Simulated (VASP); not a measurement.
# Li3Eu (Fm-3m) in VASP: single point with r2SCAN

Aim: the single point of Li3Eu with r2SCAN.

Everything below comes from runs of VASP 6.6.1. Logs are shortened: lines on timing, memory, paths and dates and some standing lists are left out, and cuts for length are marked.

**1. The cell of the first run**

Symmetry: Fm-3m, No. 225, cubic system. The conventional cell has a = 7.742 Å, b = 7.742 Å, c = 7.742 Å, α = 90.00°, β = 90.00°, γ = 90.00°. Li (site symmetry -43m) has 10 Li at 3.35 to 3.87 Å and 4 Eu at 3.35 Å within 4.4 Å. Within 4.4 Å of Li (site symmetry m-3m) lie 8 Li at 3.35 Å and 6 Eu at 3.87 Å. Within 4.4 Å of Eu (site symmetry m-3m) lie 14 Li at 3.35 to 3.87 Å.

**2. Single point, r2SCAN, collinear spin, ferromagnetic start**

The input, POSCAR:

```
Li3Eu
1.0
    0.0000000000      3.8707910000      3.8707910000
    3.8707910000      0.0000000000      3.8707910000
    3.8707910000      3.8707910000      0.0000000000
Li Eu
3 1
Direct
    0.2500000000      0.2500000000      0.2500000000
    0.7500000000      0.7500000000      0.7500000000
    0.5000000000      0.5000000000      0.5000000000
    0.0000000000      0.0000000000      0.0000000000
```

The input, INCAR.step1:

```
SYSTEM = Li3Eu
PREC = Accurate
ENCUT = 520
ISMEAR = -1
SIGMA = 0.1
LREAL = .FALSE.
LASPH = .TRUE.
NELM = 150
ISPIN = 2
MAGMOM = 0 0 0 9.1
LMAXMIX = 6
NBANDS = 25
GGA = PE
ALGO = Normal
EDIFF = 1E-4
LWAVE = .TRUE.
LCHARG = .FALSE.
```

The input, INCAR.step2:

```
SYSTEM = Li3Eu
PREC = Accurate
ENCUT = 520
EDIFF = 1E-6
ISMEAR = -1
SIGMA = 0.1
LREAL = .FALSE.
LASPH = .TRUE.
NELM = 150
ALGO = Normal
ISIF = 2
LWAVE = .FALSE.
LCHARG = .TRUE.
ISPIN = 2
MAGMOM = 0 0 0 9.1
LORBIT = 11
LMAXMIX = 6
METAGGA = R2SCAN
LMIXTAU = .TRUE.
LELF = .TRUE.
LVHAR = .TRUE.
NBANDS = 25
ISTART = 1
```

The input, KPOINTS:

```
Automatic mesh
0
G
  4 4 4
  0 0 0
```

Potentials or basis: VASP PAW PBE potentials, release 64 (Li_sv, Eu).

The run is started by

```sh
> cat potpaw_PBE.64/Li_sv/POTCAR potpaw_PBE.64/Eu/POTCAR > POTCAR
> cp INCAR.step1 INCAR
> mpirun -np 1 vasp_std > vasp.out
> cp INCAR.step2 INCAR
> mpirun -np 1 vasp_std > vasp.out
```

OUTCAR:

```text
SYSTEM = Li3Eu
   PREC = Accurate
   ENCUT = 520
   EDIFF = 1E-6
   ISMEAR = -1
   LREAL = .FALSE.
   LASPH = .TRUE.
   NELM = 150
   ISIF = 2
   ISPIN = 2
   LORBIT = 11
   METAGGA = R2SCAN
   ISTART = 1

 ion  position               nearest neighbor table
   1  0.250  0.250  0.250-
   2  0.750  0.750  0.750-
   3  0.500  0.500  0.500-
   4  0.000  0.000  0.000-

  LATTYP: Found a face centered cubic cell.
 ALAT       =     7.7415820000

  Lattice vectors:

 A1 = (   0.0000000000,   3.8707910000,   3.8707910000)
 A2 = (   3.8707910000,   0.0000000000,   3.8707910000)
 A3 = (   3.8707910000,   3.8707910000,   0.0000000000)

Analysis of symmetry for initial positions (statically):
=====================================================================
 Subroutine PRICEL returns:
 Original cell was already a primitive cell.

 Routine SETGRP: Setting up the symmetry group for a
 face centered cubic supercell.

 Subroutine GETGRP returns: Found 48 space group operations
 (whereof 48 operations were pure point group operations)
 out of a pool of 48 trial point group operations.

The static configuration has the point symmetry O_h .

Analysis of symmetry for dynamics (positions and initial velocities):
=====================================================================
 Subroutine PRICEL returns:
 Original cell was already a primitive cell.

 Routine SETGRP: Setting up the symmetry group for a
 face centered cubic supercell.

 Subroutine GETGRP returns: Found 48 space group operations
 (whereof 48 operations were pure point group operations)
 out of a pool of 48 trial point group operations.

The dynamic configuration has the point symmetry O_h .

Analysis of structural, dynamic, and magnetic symmetry:
=====================================================================
 Subroutine PRICEL returns:
 Original cell was already a primitive cell.

 Routine SETGRP: Setting up the symmetry group for a
 face centered cubic supercell.

 Subroutine GETGRP returns: Found 48 space group operations
 (whereof 48 operations were pure point group operations)
 out of a pool of 48 trial point group operations.

The overall configuration has the point symmetry O_h .

 Subroutine INISYM returns: Found 48 space group operations
 (whereof 48 operations are pure point group operations),
 and found     1 'primitive' translations

----------------------------------------------------------------------------------------

                                     Primitive cell

  volume of cell :     115.9923

  direct lattice vectors                    reciprocal lattice vectors
     0.000000000  3.870791000  3.870791000    -0.129172564  0.129172564  0.129172564
     3.870791000  0.000000000  3.870791000     0.129172564 -0.129172564  0.129172564
     3.870791000  3.870791000  0.000000000     0.129172564  0.129172564 -0.129172564

  length of vectors
     5.474125129  5.474125129  5.474125129     0.223733445  0.223733445  0.223733445

  position of ions in fractional coordinates (direct lattice)
     0.250000000  0.250000000  0.250000000
     0.750000000  0.750000000  0.750000000
     0.500000000  0.500000000  0.500000000
     0.000000000  0.000000000  0.000000000

  ion indices of the primitive-cell ions
   primitive index   ion index
                 1           1
                 2           2
                 3           3
                 4           4

----------------------------------------------------------------------------------------

 KPOINTS: Automatic mesh

Automatic generation of k-mesh.
 Grid dimensions read from file:
 generate k-points for:    4    4    4

 Generating k-lattice:

  Cartesian coordinates                     Fractional coordinates (reciprocal lattice)
    -0.032293141  0.032293141  0.032293141     0.250000000  0.000000000  0.000000000
     0.032293141 -0.032293141  0.032293141     0.000000000  0.250000000  0.000000000
     0.032293141  0.032293141 -0.032293141     0.000000000  0.000000000  0.250000000

  Length of vectors
     0.055933361  0.055933361  0.055933361

  Shift w.r.t. Gamma in fractional coordinates (k-lattice)
     0.000000000  0.000000000  0.000000000

 Subroutine IBZKPT returns following result:
 ===========================================

 Found      8 irreducible k-points:

 Following reciprocal coordinates:
            Coordinates               Weight
  0.000000  0.000000  0.000000      1.000000
  0.250000  0.000000  0.000000      8.000000
  0.500000  0.000000  0.000000      4.000000
  0.250000  0.250000  0.000000      6.000000
  0.500000  0.250000  0.000000     24.000000
 -0.250000  0.250000  0.000000     12.000000
  0.500000  0.500000  0.000000      3.000000
 -0.250000  0.500000  0.250000      6.000000
   k-points           NKPTS =      8   k-points in BZ     NKDIM =      8   number of bands    NBANDS=     25
   number of dos      NEDOS =    301   number of ions     NIONS =      4
   total plane-waves  NPLWV =  74088
   dimension x,y,z NGX =    42 NGY =   42 NGZ =   42
   dimension x,y,z NGXF=    84 NGYF=   84 NGZF=   84
   ions per type =               3   1
   NGX,Y,Z   is equivalent  to a cutoff of  12.76, 12.76, 12.76 a.u.
   NGXF,Y,Z  is equivalent  to a cutoff of  25.51, 25.51, 25.51 a.u.
 SYSTEM =  Li3Eu
   PREC   = accura    normal or accurate (medium, high low for compatibility)
   ISTART =      1    job   : 0-new  1-cont  2-samecut
   ICHARG =      0    charge: 1-file 2-atom 10-const
   ISPIN  =      2    spin polarized calculation?
   LNONCOLLINEAR =      F non collinear calculations
   LSORBIT =      F    spin-orbit coupling
   LASPH  =      T    aspherical Exc in radial PAW
   ENCUT  =  520.0 eV  38.22 Ry    6.18 a.u.  10.18 10.18 10.18*2*pi/ulx,y,z
   NELM   =    150;   NELMIN=  2; NELMDL=  0     # of ELM steps
   EDIFF  = 0.1E-05   stopping-criterion for ELM
   LREAL  =      F    real-space projection
   EDIFFG = 0.1E-04   stopping-criterion for IOM
   NSW    =      0    number of steps for IOM
   IBRION =     -1    ionic relax: 0-MD 1-quasi-New 2-CG
   NFREE  =      0    steps in history (QN), initial steepest desc. (CG)
   ISIF   =      2    stress and relaxation
   ISYM   =      2    0-nonsym 1-usesym 2-fastsym
   POTIM  = 0.5000    time-step for ionic-motion
   TEBEG  =    0.0;   TEEND  =   0.0 temperature during run
   PSTRESS=    0.0 pullay stress
   NELECT =      26.0000    total number of electrons
   NUPDOWN=      -1.0000    fix difference up-down
   EMIN   =  10.00;   EMAX   =-10.00  energy-range for DOS
   EFERMI =   0.00;   METHOD = LEGACY
   ISMEAR =    -1;   SIGMA  =   0.10  broadening in eV -4-tet -1-fermi 0-gaus
   EFERMI_NEDOS =   21; number of points for ismear=-14 and -15
   IALGO  =     38    algorithm
   IMIX   =      4    mixing-type and parameters
     AMIX     =   0.40;   BMIX     =  1.00
     AMIX_MAG =   1.60;   BMIX_MAG =  1.00
  volume/ion in A,a.u.               =      29.00       195.69
  Fermi-wavevector in a.u.,A,eV,Ry     =   0.994465  1.879267 13.455630  0.988961
  Thomas-Fermi vector in A             =   2.126418
   LORBIT       =     11    0 simple, 1 ext, 2 COOP (PROOUT), +10 PAW based schemes
   METAGGA = R2SCAN    functional components
   LHFCALC =     F    Hartree Fock is set to
   AEXX    =    0.0000 exact exchange contribution
   IVDW    =     0    specifies the selected vdW correction
   LEPSILON=     F    determine dielectric tensor
   LRPA    =     F    only Hartree local field effects (RPA)
 spin polarized calculation
  energy-cutoff  :      520.00
  volume of cell :      115.99
 maximum number of plane-waves:      3142
 NGX is ok and might be reduce to    42
   NGX = 21   NGY = 21   NGZ = 21

 number of electron      26.0000021 magnetization       7.3965496

 Free energy of the ion-electron system (eV)
  ---------------------------------------------------
  ext. energy  EPLUGINS =         0.00000000
  ---------------------------------------------------
  free energy    TOTEN  =       -46.48283539 eV

  energy without entropy =      -46.37376032  energy(sigma->0) =      -46.42829786

 E-fermi :   0.8437     XC(G=0):  -7.8397

 val. band max:        0.7321461416   @ k =   0.5000   0.5000   0.0000
 cond. band min:       0.8486842074   @ k =   0.2500   0.0000   0.0000
 fundamental gap:      0.1165380658
 Fermi energy:         0.8437334909

 spin component 1

 k-point     1 :       0.0000    0.0000    0.0000
  band No.  band energies     occupation
      1     -47.4853      1.00000
      2     -47.4842      1.00000
      3     -47.2132      1.00000
      4     -42.4078      1.00000
      5     -20.5891      1.00000
      6     -20.5891      1.00000
[... 17 lines left out ...]
     24       6.3973      0.00000
     25       6.4771      0.00000
[... 172 lines left out ...]
      2     -47.4847      1.00000
      3     -47.2132      1.00000
      4     -42.4076      1.00000
      5     -20.5970      1.00000
      6     -20.5970      1.00000
[... 17 lines left out ...]
     24       7.2710      0.00000
     25       7.4233      0.00000
 Fermi energy:         0.8437334909

 spin component 2

 k-point     1 :       0.0000    0.0000    0.0000
  band No.  band energies     occupation
      1     -47.4854      1.00000
      2     -47.4843      1.00000
      3     -47.1943      1.00000
      4     -38.6842      1.00000
      5     -17.9662      1.00000
      6     -17.9662      1.00000
[... 17 lines left out ...]
     24       7.5424      0.00000
     25       7.5429      0.00000
[... 173 lines left out ...]
      3     -47.1943      1.00000
      4     -38.6838      1.00000
      5     -17.9793      1.00000
      6     -17.9793      1.00000
[... 17 lines left out ...]
     24       8.1277      0.00000
     25       8.3370      0.00000

------------------------ aborting loop because EDIFF is reached ----------------------------------------

  FORCE on cell =-STRESS in cart. coord.  units (eV):
  Direction    XX          YY          ZZ          XY          YZ          ZX
  --------------------------------------------------------------------------------------
  -------------------------------------------------------------------------------------
  Total       -0.2763394     -0.2763394     -0.2763394      0.0000000      0.0000000     -0.0000000
  in kB       -3.8170180     -3.8170180     -3.8170180      0.0000000      0.0000000     -0.0000000
  external PRESSURE =      -3.8170180 kB  Pullay stress =       0.0000000 kB

 VOLUME and BASIS-vectors are now :
 -----------------------------------------------------------------------------
  energy-cutoff  :      520.00
  volume of cell :      115.99
      direct lattice vectors                 reciprocal lattice vectors
     0.000000000  3.870791000  3.870791000    -0.129172564  0.129172564  0.129172564
     3.870791000  0.000000000  3.870791000     0.129172564 -0.129172564  0.129172564
     3.870791000  3.870791000  0.000000000     0.129172564  0.129172564 -0.129172564

 POSITION                                       TOTAL-FORCE (eV/Angst)
 -----------------------------------------------------------------------------------
      1.93540      1.93540      1.93540         0.000000      0.000000      0.000000
      5.80619      5.80619      5.80619        -0.000000     -0.000000     -0.000000
      3.87079      3.87079      3.87079        -0.000000     -0.000000      0.000000
      0.00000      0.00000      0.00000        -0.000000     -0.000000      0.000000
 -----------------------------------------------------------------------------------
    total drift:                               -0.000000      0.000000      0.000000

  FREE ENERGIE OF THE ION-ELECTRON SYSTEM (eV)
  ---------------------------------------------------
  free  energy   TOTEN  =       -46.4828353893 eV

  energy  without entropy=      -46.3737603227  energy(sigma->0) =      -46.42829786

 total charge

# of ion       s       p       d       f       tot
--------------------------------------------------
    1        2.032   0.014   0.000   0.000   2.045
    2        2.032   0.014   0.000   0.000   2.045
    3        2.023   0.011   0.000   0.000   2.034
    4        2.070   5.788   0.202   6.724  14.784
--------------------------------------------------
tot          8.156   5.826   0.202   6.724  20.909

 magnetization (x)

# of ion       s       p       d       f       tot
--------------------------------------------------
    1        0.005   0.003   0.000   0.000   0.007
    2        0.005   0.003   0.000   0.000   0.007
    3       -0.003  -0.000   0.000   0.000  -0.003
    4       -0.013  -0.185   0.092   6.723   6.616
--------------------------------------------------
tot         -0.007  -0.179   0.092   6.723   6.628
```

Run time: 23 min. Hardware: 1 thread of AMD EPYC 7R13, shared host; peak memory 0.35 GiB.

Results:

```
Free energy                                           : -46.4828 eV
Net moment                                            : 7.40 μB per cell
Site moments                                          : Li +0.01, -0.00 (each value once); Eu +6.62 μB
Valence electrons inside the program's atomic spheres : Li 2.04, 2.03 (each value once); Eu 14.78
```

Caveat: the cutoff is under 1.25 times the usual one of these potentials, so pressure, stress and relaxed cells hold a basis-set (Pulay) error; the PAW data sets were made with another functional, which shifts forces and pressure a little; spin-orbit coupling is left out, which moves the levels of the heavy elements; semilocal functionals describe open f shells poorly, which spoils levels, moments and volumes. The state reached can hang on the start; a lower one may exist.
